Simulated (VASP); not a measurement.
# SiGe (P6_3mc) in VASP: notebook

One crystal, SiGe, is run at these levels: PBE; tasks: single point.

Program: VASP 6.6.1. These are calculated values, not measurements. Logs are shortened: lines on timing, memory, paths and dates and some standing lists are left out, and cuts for length are marked.

## (1) The structure

Symmetry: P6_3mc, No. 186, hexagonal system. The conventional cell has a = 3.904 Å, b = 3.904 Å, c = 6.451 Å, α = 90.00°, β = 90.00°, γ = 120.00°. Around Ge (site symmetry 3m) lie 4 Si at 2.40 to 2.41 Å. Si (site symmetry 3m) is surrounded by 4 Ge at 2.40 to 2.41 Å.

The cell comes from a database or a generator and needn't be the stable form of this composition.

## (2) Single point, PBE

The input, INCAR:

```
  PREC = Accurate
  ENCUT = 520
  EDIFF = 1E-6
  ISMEAR = 1
  SIGMA = 0.1
  LREAL = False
  LASPH = True
  NELM = 100
  ALGO = Normal
  ISIF = 2
  LWAVE = False
  LCHARG = False
  GGA = PE
  NBANDS = 26
  ADDGRID = False
```

The input, KPOINTS:

```
Automatic mesh
0
Gamma
  14 14 8
```

The input, POSCAR:

```
SiGe
1.0
    3.9044512986      0.0000000000      0.0000000000
   -1.9522256493      3.3813540124      0.0000000000
    0.0000000000      0.0000000000      6.4507830000
Ge Si
2 2
Direct
    0.3333333333      0.6666666667      0.0003920000
    0.6666666667      0.3333333333      0.5003920000
    0.3333333333      0.6666666667      0.3746070000
    0.6666666667      0.3333333333      0.8746070000
```

Potentials or basis: VASP PAW PBE potentials, release 64 (Ge_d, Si).

Command:

```bash
> cat potpaw_PBE.64/Ge_d/POTCAR potpaw_PBE.64/Si/POTCAR > POTCAR
> mpirun -np 1 vasp_std > vasp.out
```

OUTCAR:

```text
PREC = Accurate
   ENCUT = 520
   EDIFF = 1E-6
   ISMEAR = 1
   LREAL = False
   LASPH = True
   NELM = 100
   ISIF = 2
   GGA = PE

 Found    120 irreducible k-points:

 Following reciprocal coordinates:
            Coordinates               Weight
  0.000000  0.000000  0.000000      1.000000
  0.071429 -0.000000  0.000000      6.000000
  0.142857  0.000000  0.000000      6.000000
  0.214286 -0.000000  0.000000      6.000000
  0.285714  0.000000  0.000000      6.000000
  0.357143 -0.000000  0.000000      6.000000
   k-points           NKPTS =    120   k-points in BZ     NKDIM =    120   number of bands    NBANDS=     26
   number of dos      NEDOS =    301   number of ions     NIONS =      4
   total plane-waves  NPLWV =  43200
   dimension x,y,z NGX =    30 NGY =   30 NGZ =   48
   dimension x,y,z NGXF=    60 NGYF=   60 NGZF=   96
   ions per type =               2   2
   NGX,Y,Z   is equivalent  to a cutoff of  12.77, 12.77, 12.37 a.u.
   NGXF,Y,Z  is equivalent  to a cutoff of  25.55, 25.55, 24.74 a.u.
 SYSTEM =  unknown system
   PREC   = accura    normal or accurate (medium, high low for compatibility)
   ISTART =      0    job   : 0-new  1-cont  2-samecut
   ICHARG =      2    charge: 1-file 2-atom 10-const
   ISPIN  =      1    spin polarized calculation?
   LNONCOLLINEAR =      F non collinear calculations
   LSORBIT =      F    spin-orbit coupling
   LASPH  =      T    aspherical Exc in radial PAW
   ENCUT  =  520.0 eV  38.22 Ry    6.18 a.u.   7.26  7.26 11.99*2*pi/ulx,y,z
   NELM   =    100;   NELMIN=  2; NELMDL= -5     # of ELM steps
   EDIFF  = 0.1E-05   stopping-criterion for ELM
   LREAL  =      F    real-space projection
   EDIFFG = 0.1E-04   stopping-criterion for IOM
   NSW    =      0    number of steps for IOM
   IBRION =     -1    ionic relax: 0-MD 1-quasi-New 2-CG
   NFREE  =      0    steps in history (QN), initial steepest desc. (CG)
   ISIF   =      2    stress and relaxation
   ISYM   =      2    0-nonsym 1-usesym 2-fastsym
   POTIM  = 0.5000    time-step for ionic-motion
   TEBEG  =    0.0;   TEEND  =   0.0 temperature during run
   PSTRESS=    0.0 pullay stress
   NELECT =      36.0000    total number of electrons
   NUPDOWN=      -1.0000    fix difference up-down
   EMIN   =  10.00;   EMAX   =-10.00  energy-range for DOS
   EFERMI =   0.00;   METHOD = LEGACY
   ISMEAR =     1;   SIGMA  =   0.10  broadening in eV -4-tet -1-fermi 0-gaus
   EFERMI_NEDOS =   21; number of points for ismear=-14 and -15
   IALGO  =     38    algorithm
   IMIX   =      4    mixing-type and parameters
     AMIX     =   0.40;   BMIX     =  1.00
     AMIX_MAG =   1.60;   BMIX_MAG =  1.00
  volume/ion in A,a.u.               =      21.29       143.68
  Fermi-wavevector in a.u.,A,eV,Ry     =   1.228631  2.321775 20.538443  1.509533
  Thomas-Fermi vector in A             =   2.363549
   LORBIT       =      0    0 simple, 1 ext, 2 COOP (PROOUT), +10 PAW based schemes
   GGA     = PE    functional components
   LHFCALC =     F    Hartree Fock is set to
   AEXX    =    0.0000 exact exchange contribution
   IVDW    =     0    specifies the selected vdW correction
   LEPSILON=     F    determine dielectric tensor
   LRPA    =     F    only Hartree local field effects (RPA)
 non-spin polarized calculation
 Methfessel and Paxton  Order N= 1 SIGMA  =   0.10
  energy-cutoff  :      520.00
  volume of cell :       85.17
 maximum number of plane-waves:      2316
 NGX is ok and might be reduce to    30
   NGX = 15   NGY = 15   NGZ = 23

 number of electron      35.9999968 magnetization

 Free energy of the ion-electron system (eV)
  ---------------------------------------------------
  ext. energy  EPLUGINS =         0.00000000
  ---------------------------------------------------
  free energy    TOTEN  =       -19.71683606 eV

  energy without entropy =      -19.71687761  energy(sigma->0) =      -19.71684991

 E-fermi :   5.6616     XC(G=0):  -9.6915

 val. band max:        5.6059119833   @ k =   0.0000   0.0000   0.0000
 cond. band min:       6.0615336260   @ k =   0.5000  -0.0000   0.0000
 fundamental gap:      0.4556216427
 Fermi energy:         5.6615557778

 k-point     1 :       0.0000    0.0000    0.0000
  band No.  band energies     occupation
      1     -18.9534      2.00000
      2     -18.9534      2.00000
      3     -18.9503      2.00000
      4     -18.9503      2.00000
      5     -18.9474      2.00000
      6     -18.9474      2.00000
      7     -18.9247      2.00000
      8     -18.9247      2.00000
      9     -18.9209      2.00000
     10     -18.9209      2.00000
     11      -7.0146      2.00000
     12      -4.8722      2.00000
     13      -1.8408      2.00000
     14       4.0358      2.00000
     15       4.0358      2.00000
     16       5.3002      2.00000
     17       5.6059      1.79905
     18       5.6059      1.79902
     19       6.0783     -0.00000
     20       7.1069     -0.00000
     21       7.6804      0.00000
     22       7.6804      0.00000
     23       8.2939      0.00000
     24       9.9093      0.00000
     25       9.9093      0.00000
     26      12.1807      0.00000

 k-point     2 :       0.0714   -0.0000    0.0000
  band No.  band energies     occupation
      1     -18.9535      2.00000
      2     -18.9531      2.00000
      3     -18.9504      2.00000
      4     -18.9500      2.00000
      5     -18.9473      2.00000
      6     -18.9471      2.00000
      7     -18.9248      2.00000
      8     -18.9246      2.00000
      9     -18.9211      2.00000
     10     -18.9208      2.00000
     11      -6.9572      2.00000
     12      -4.8143      2.00000
     13      -1.8167      2.00000
     14       3.4413      2.00000
     15       3.9072      2.00000
     16       4.9296      2.00000
     17       5.2025      2.00000
     18       5.4871      2.03330
     19       6.5755     -0.00000
     20       7.4165     -0.00000
     21       7.7156      0.00000
     22       7.8629      0.00000
     23       8.5982      0.00000
     24       9.9211      0.00000
     25      10.1408      0.00000
     26      11.7170      0.00000

 k-point     3 :       0.1429    0.0000    0.0000
  band No.  band energies     occupation
      1     -18.9538      2.00000
      2     -18.9524      2.00000
      3     -18.9506      2.00000
      4     -18.9492      2.00000
      5     -18.9467      2.00000
      6     -18.9462      2.00000
      7     -18.9251      2.00000
      8     -18.9243      2.00000
      9     -18.9215      2.00000
     10     -18.9204      2.00000
     11      -6.7860      2.00000
     12      -4.6419      2.00000
     13      -1.7612      2.00000
     14       2.4244      2.00000
     15       3.5999      2.00000
     16       3.7733      2.00000
     17       4.9115      2.00000
     18       5.1975      2.00000
     19       6.8669     -0.00000
     20       7.7169      0.00000
     21       8.2949      0.00000
     22       8.3210      0.00000
     23       8.8770      0.00000
     24      10.4484      0.00000
     25      10.7637      0.00000
     26      11.0019      0.00000

 k-point     4 :       0.2143   -0.0000    0.0000
  band No.  band energies     occupation
      1     -18.9545      2.00000
      2     -18.9515      2.00000
      3     -18.9507      2.00000
      4     -18.9482      2.00000
      5     -18.9458      2.00000
      6     -18.9449      2.00000
      7     -18.9255      2.00000
      8     -18.9237      2.00000
      9     -18.9221      2.00000
     10     -18.9197      2.00000
     11      -6.5052      2.00000
     12      -4.3604      2.00000
     13      -1.7379      2.00000
     14       1.4906      2.00000
     15       2.5838      2.00000
     16       3.2426      2.00000
     17       4.4546      2.00000
     18       4.8543      2.00000
     19       6.7045     -0.00000
     20       7.9453      0.00000
     21       8.7157      0.00000
     22       8.7296      0.00000
     23       9.2316      0.00000
     24      10.6567      0.00000
     25      11.6066      0.00000
     26      11.6462      0.00000

 k-point     5 :       0.2857    0.0000    0.0000
  band No.  band energies     occupation
      1     -18.9554      2.00000
      2     -18.9517      2.00000
      3     -18.9499      2.00000
      4     -18.9473      2.00000
      5     -18.9445      2.00000
      6     -18.9435      2.00000
      7     -18.9258      2.00000
      8     -18.9229      2.00000
      9     -18.9227      2.00000
     10     -18.9190      2.00000
     11      -6.1241      2.00000
     12      -3.9848      2.00000
     13      -1.8787      2.00000
     14       0.8684      2.00000
     15       1.4544      2.00000
     16       2.9177      2.00000
     17       3.8982      2.00000
     18       4.5384      2.00000
     19       6.4793     -0.00000
     20       7.9767      0.00000
     21       8.7636      0.00000
     22       8.9647      0.00000
     23       9.2988      0.00000
     24      11.4374      0.00000
     25      12.2922      0.00000
     26      12.5821      0.00000

 k-point     6 :       0.3571   -0.0000    0.0000
  band No.  band energies     occupation
      1     -18.9563      2.00000
      2     -18.9522      2.00000
      3     -18.9489      2.00000
      4     -18.9465      2.00000
      5     -18.9433      2.00000
      6     -18.9423      2.00000
      7     -18.9262      2.00000
      8     -18.9232      2.00000
      9     -18.9221      2.00000
     10     -18.9183      2.00000
     11      -5.6653      2.00000
     12      -3.5681      2.00000
     13      -2.2517      2.00000
     14       0.4297      2.00000
     15       0.6905      2.00000
     16       2.6667      2.00000
     17       3.3242      2.00000
     18       4.2927      2.00000
     19       6.2675     -0.00000
     20       7.8166      0.00000
     21       9.0111      0.00000
     22       9.0707      0.00000
     23       9.1384      0.00000
     24      12.2050      0.00000
     25      12.3757      0.00000
     26      13.0691      0.00000

 [... further k-points ...]

------------------------ aborting loop because EDIFF is reached ----------------------------------------

  FORCE on cell =-STRESS in cart. coord.  units (eV):
  Direction    XX          YY          ZZ          XY          YZ          ZX
  --------------------------------------------------------------------------------------
  -------------------------------------------------------------------------------------
  Total        1.1881577      1.1881577      1.1508139      0.0000000      0.0000000     -0.0000000
  in kB       22.3522667     22.3522667     21.6497348      0.0000000      0.0000000     -0.0000000
  external PRESSURE =      22.1180894 kB  Pullay stress =       0.0000000 kB

 VOLUME and BASIS-vectors are now :
 -----------------------------------------------------------------------------
  energy-cutoff  :      520.00
  volume of cell :       85.17
      direct lattice vectors                 reciprocal lattice vectors
     3.904451299  0.000000000  0.000000000     0.256117934  0.147869758  0.000000000
    -1.952225649  3.381354012  0.000000000     0.000000000  0.295739516  0.000000000
     0.000000000  0.000000000  6.450783000     0.000000000  0.000000000  0.155019941

 POSITION                                       TOTAL-FORCE (eV/Angst)
 -----------------------------------------------------------------------------------
     -0.00000      2.25424      0.00253        -0.000000      0.000000      0.015433
      1.95223      1.12712      3.22792         0.000000     -0.000000      0.015433
     -0.00000      2.25424      2.41651         0.000000      0.000000     -0.015433
      1.95223      1.12712      5.64190        -0.000000     -0.000000     -0.015433
 -----------------------------------------------------------------------------------
    total drift:                                0.000000      0.000000      0.000915

  FREE ENERGIE OF THE ION-ELECTRON SYSTEM (eV)
  ---------------------------------------------------
  free  energy   TOTEN  =       -19.7168360632 eV

  energy  without entropy=      -19.7168776077  energy(sigma->0) =      -19.71684991
```

Run time: 1.8 min. Hardware: 1 thread of AMD EPYC 9R45 (Zen 5), shared host; peak memory 0.31 GiB.

These settings aren't checked as converged: the numbers below hold their error.

Results:

```
Free energy            : -19.7168 eV
Pressure               : 2.2 GPa
Largest force          : 0.015 eV/Å
Band gap on the k mesh : 0.46 eV, indirect (least direct gap 0.47 eV)
```

## (3) Single point, PBE

Changes to INCAR since step 2:

```diff
@@ -1,6 +1,6 @@
   PREC = Accurate
-  ENCUT = 520
+  ENCUT = 460
   EDIFF = 1E-6
   ISMEAR = 1
-  SIGMA = 0.1
+  SIGMA = 0.15
   LREAL = False
```

The input, KPOINTS:

```
Automatic mesh
0
Gamma
  17 17 9
```

POSCAR is that of step 2.

Potentials or basis: VASP PAW PBE potentials, release 64 (Ge_d, Si).

Command:

```bash
> cat potpaw_PBE.64/Ge_d/POTCAR potpaw_PBE.64/Si/POTCAR > POTCAR
> mpirun -np 1 vasp_std > vasp.out
```

Wall time 2.3 min (1 thread of AMD EPYC 9R45 (Zen 5), shared host); peak memory 0.33 GiB.

These settings aren't checked as converged: the numbers below hold their error.

What came out:

```
Free energy            : -19.7165 eV
Pressure               : 2.1 GPa
Largest force          : 0.015 eV/Å
Band gap on the k mesh : 0.47 eV, indirect (least direct gap 0.47 eV)
```

Caveat: an odd mesh through Γ misses points on the zone boundary, where band edges often lie.

(Part 1 of 2 ends here.)
